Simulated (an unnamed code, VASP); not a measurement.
# Cross-check of CoO between VASP and the unnamed code, part 3 of 3

Wanted: the spread between two codes on one cell, functional and k mesh.  The cell comes out of the VASP series on this material, whose earlier steps may have relaxed, scaled or displaced it; both programs get it as it stands.

VASP 6.6.1 and the unnamed code.

So far. Step 4 (Differences): The walks stopped with 0.01 GPa left in the unnamed code and 0.00 GPa in VASP; each walk ends within a tolerance, so the volume difference is uncertain by about these residues over the bulk modulus, most in soft cells.

## (5) the unnamed code: relaxation of cell and atoms, PBE

Level of this step: the unnamed code beside VASP: Kohn-Sham DFT, plane waves, PBE (unnamed code).

The relaxed volume is the usual yardstick between codes: its relative difference is about their pressure difference at one cell divided by the bulk modulus. The cell compared in this pair holds 36.82 Å³, against 34.70 Å³ for the pair before.

The cell comes out of the VASP series on this material, whose earlier steps may have relaxed, scaled or displaced it; both programs get it as it stands.

Contents of input.yaml:

```yaml
crystal:
  lattice:
    - [0.0, 1.9981655429, 1.9981655429]
    - [1.9981655429, 0.0, 1.9981655429]
    - [4.4063407949, 4.4063407949, -0.4100097091]
  atoms:
    - { symbol: Co, position: [0.0, 0.0, 0.0], spin: 2.0 }
    - { symbol: Co, position: [0.0, 0.0, 0.5], spin: -2.0 }
    - { symbol: O, position: [0.5, 0.5, 0.25] }
    - { symbol: O, position: [0.5, 0.5, 0.75] }
hamiltonian:
  xc: pbe
  pseudopotentials: { kind: paw }
magnetization:
  spin_polarized: true
kpoints:
  mp_grid: { grid: [14, 14, 14] }
scf:
  occupations: { method: gaussian, width: 0.05 }
relax:
  f_tol: 0.01
  max_steps: 60
  cell: { stress_tol: 0.05 }
output:
  forces: true
  stress: true
```

On the command line:

```bash
$ dft run input.yaml --threads 4 --pin off --max-ram 9216MiB --backend cpu --events-out ev --progress --plain --runs-dir out
```

Numbers of over 12 decimals in the logs are rounded to 6 here.

The log of the run:

```text
[...]
Crystal: 4 atoms, lattice volume = 36.823 Å³
Basis set: ecut = 420 eV, 737 PW (Γ), exchange–correlation on 40×40×90 points (8 copies of the dense FFT grid, shifted against one another)
Bands: 30, of which v1, the nominal top of the filled ones, is band 23 counted from 1 (22 counted from 0)
Symmetry: 12 space group operations
[...]
cell:  # Å, volume = 36.9094 Å³
    - [0.0, 1.996899, 1.996899]
    - [1.996899, -4.336808689942018e-19, 1.996899]
    - [4.416608, 4.416608, -0.422810]
  atoms:
    - { symbol: Co, position: [0, 0, 0] }
    - { symbol: Co, position: [-1.0408340855860843e-16, -1.0408340855860843e-16, 0.5] }
    - { symbol: O, position: [0.500000, 0.500000, 0.250000] }
    - { symbol: O, position: [0.500000, 0.500000, 0.750000] }
[key lines of the parts left out:]
SCF converged after 9 iterations
Magnetization: 0.0000 μB (23.0000 up, 23.0000 down)
Free energy (F): -11384.656177 eV
Fermi energy:    14.730020 eV
P = ⅓ Tr σ = 0.0177 GPa (0.177 kbar)
```

Elapsed: 72 s, on 4 threads of Arm Neoverse N1, shared host; peak memory 0.73 GiB.

## (6) VASP: relaxation of cell and atoms, PBE

The same cell, functional, mesh and smearing now go to VASP, with its own data sets and cutoff.

Contents of INCAR:

```
SYSTEM = CoO
PREC = Accurate
ENCUT = 520
EDIFF = 1E-06
NELM = 100
ISMEAR = 0
SIGMA = 0.05
LREAL = .FALSE.
ALGO = Normal
GGA = PE
NBANDS = 23
ISPIN = 2
MAGMOM = 2 -2 0 0
LASPH = .TRUE.
LMAXMIX = 4
LORBIT = 11
LWAVE = .FALSE.
LCHARG = .FALSE.
KPAR = 8
IBRION = 2
NSW = 50
ISIF = 3
EDIFFG = -0.006
```

Contents of POSCAR:

```
CoO
1.0
    0.0000000000      1.9981655429      1.9981655429
    1.9981655429      0.0000000000      1.9981655429
    4.4063407949      4.4063407949     -0.4100097091
Co O
2 2
Direct
    0.0000000000      0.0000000000      0.0000000000
    0.0000000000      0.0000000000      0.5000000000
    0.5000000000      0.5000000000      0.2500000000
    0.5000000000      0.5000000000      0.7500000000
```

Contents of KPOINTS:

```
Automatic mesh
0
Gamma
14 14 14
0 0 0
```

Potentials, in the order of the species: Co and O (PBE family, release 64).

On the command line:

```bash
$ mpirun -np 8 vasp_std
```

The log of the run:

```text
[banner, memory and clock lines left out]
running    8 mpi-ranks, on    1 nodes
[...]
[... a notice as in an earlier step ...]

 LDA part: xc-table for (Slater+PW92), standard interpolation
 POSCAR, INCAR and KPOINTS ok, starting setup
[...]
entering main loop
       N       E                     dE             d eps       ncg     rms          rms(c)
DAV:   1     0.239383162652E+03    0.23938E+03   -0.14137E+04 26952   0.162E+03
DAV:   2    -0.669999223828E+01   -0.24608E+03   -0.22369E+03 27812   0.350E+02
DAV:   3    -0.306851552945E+02   -0.23985E+02   -0.22891E+02 31585   0.126E+02
DAV:   4    -0.312300152430E+02   -0.54486E+00   -0.54348E+00 29697   0.200E+01
[...]
DAV:  14    -0.265488937500E+02    0.24088E-04   -0.57980E-05 38925   0.115E-01    0.238E-02
DAV:  15    -0.265488932914E+02    0.45860E-06   -0.19691E-05 40677   0.418E-02    0.119E-02
DAV:  16    -0.265488927389E+02    0.55256E-06   -0.18322E-06 17357   0.282E-02
   1 F= -.26548893E+02 E0= -.26545691E+02  d E =-.265489E+02  mag=    -0.0000
[...]
N       E                     dE             d eps       ncg     rms          rms(c)
DAV:   1    -0.265495763785E+02   -0.68309E-03   -0.14601E-02 28798   0.150E+00    0.197E-01
DAV:   2    -0.265489703433E+02    0.60604E-03   -0.17236E-03 33499   0.620E-01    0.126E-01
DAV:   3    -0.265489316177E+02    0.38726E-04   -0.13949E-04 38862   0.171E-01    0.740E-02
DAV:   4    -0.265489167945E+02    0.14823E-04   -0.28194E-05 37665   0.968E-02    0.268E-02
DAV:   5    -0.265489092813E+02    0.75133E-05   -0.80063E-06 39746   0.383E-02    0.870E-03
DAV:   6    -0.265489092352E+02    0.46051E-07   -0.27845E-06 20489   0.310E-02
   2 F= -.26548909E+02 E0= -.26545705E+02  d E =-.164963E-04  mag=    -0.0000
 trial-energy change:   -0.000016  1 .order   -0.000032   -0.000104    0.000040
 step:   0.5616(harm=  0.7253)  dis= 0.00000  next Energy=   -26.548919 (dE=-0.265E-04)
 reached required accuracy - stopping structural energy minimisation
```

From OUTCAR (step 6):

```text
  Total       -0.0217276     -0.0217276     -0.0217276     -0.0002217      0.0002217      0.0002217
  in kB       -0.9436595     -0.9436595     -0.9436595     -0.0096294      0.0096294      0.0096294
  external PRESSURE =      -0.9436595 kB  Pullay stress =       0.0000000 kB

 POSITION                                       TOTAL-FORCE (eV/Angst)
 -----------------------------------------------------------------------------------
      1.99904      1.99904      3.99808         0.000000     -0.000000     -0.000000
      4.20394      4.20394      3.79221        -0.000000     -0.000000      0.000000
      2.10197      2.10197      1.89611         0.000000      0.000000      0.000000
      4.30687      4.30687      1.69024         0.000000      0.000000     -0.000000
 -----------------------------------------------------------------------------------
    total drift:                               -0.000000     -0.000000     -0.000000

  FREE ENERGIE OF THE ION-ELECTRON SYSTEM (eV)
  ---------------------------------------------------
  free  energy   TOTEN  =       -26.5489092352 eV

  energy  without entropy=      -26.5425013600  energy(sigma->0) =      -26.54570530

 magnetization (x)
# of ion       s       p       d       tot
------------------------------------------
    1       -0.002  -0.012   2.387   2.373
    2        0.002   0.012  -2.387  -2.373
    3        0.000   0.000   0.000   0.000
    4        0.000   0.000   0.000   0.000
--------------------------------------------------
tot          0.000   0.000   0.000   0.000

[... 2 parts as in an earlier step ...]

[... 2 further parts left out ...]
[key lines of the parts left out:]
E-fermi :   8.4718
```

## (7) Comparison

Both answers:

```tsv
quantity	unnamed code	VASP	difference
volume (Å³)	36.91	36.89	+0.05 %
edge a after relaxation, in the typed setting (Å)	2.824	2.827	-0.11 %
edge c after relaxation, in the typed setting (Å)	6.260	6.250	+0.16 %
moment on Co1 (μB)	2.34	2.37	-0.03
moment on Co2 (μB)	-2.34	-2.37	+0.03
```

The walks stopped with 0.02 GPa left in the unnamed code and -0.09 GPa in VASP; each walk ends within a tolerance, so the volume difference is uncertain by about these residues over the bulk modulus, most in soft cells.

## (8) What came out

```yaml
difference_in_edge_c_after_relaxation_in_the_typed_setting_relaxation_of_cell_and_atoms_pbesol: 0.16 %
difference_in_edge_c_after_relaxation_in_the_typed_setting_relaxation_of_cell_and_atoms_pbe: 0.16 %
```

In words: The difference in edge c after relaxation, in the typed setting is 0.16 % (relaxation of cell and atoms, PBE), within the 1.2 % picked in this series as the mark of a large difference, as far as the stopping tolerances let one tell. Differences of this kind measure data sets and numerical settings, not the functional's error against experiment.

[Lines on the potential files, build, host, timing and source positions are cut from VASP's logs without a mark.]

[Logs are printed without paths, hosts, clocks, repeated set-up lines and the standing remarks that a program may print on its own settings, such as how far it seeks lower states.]

[Hosts, paths, dates, database ids (printed as entryN), source tags and the programs' standing remarks are cut or masked in the printed files.]
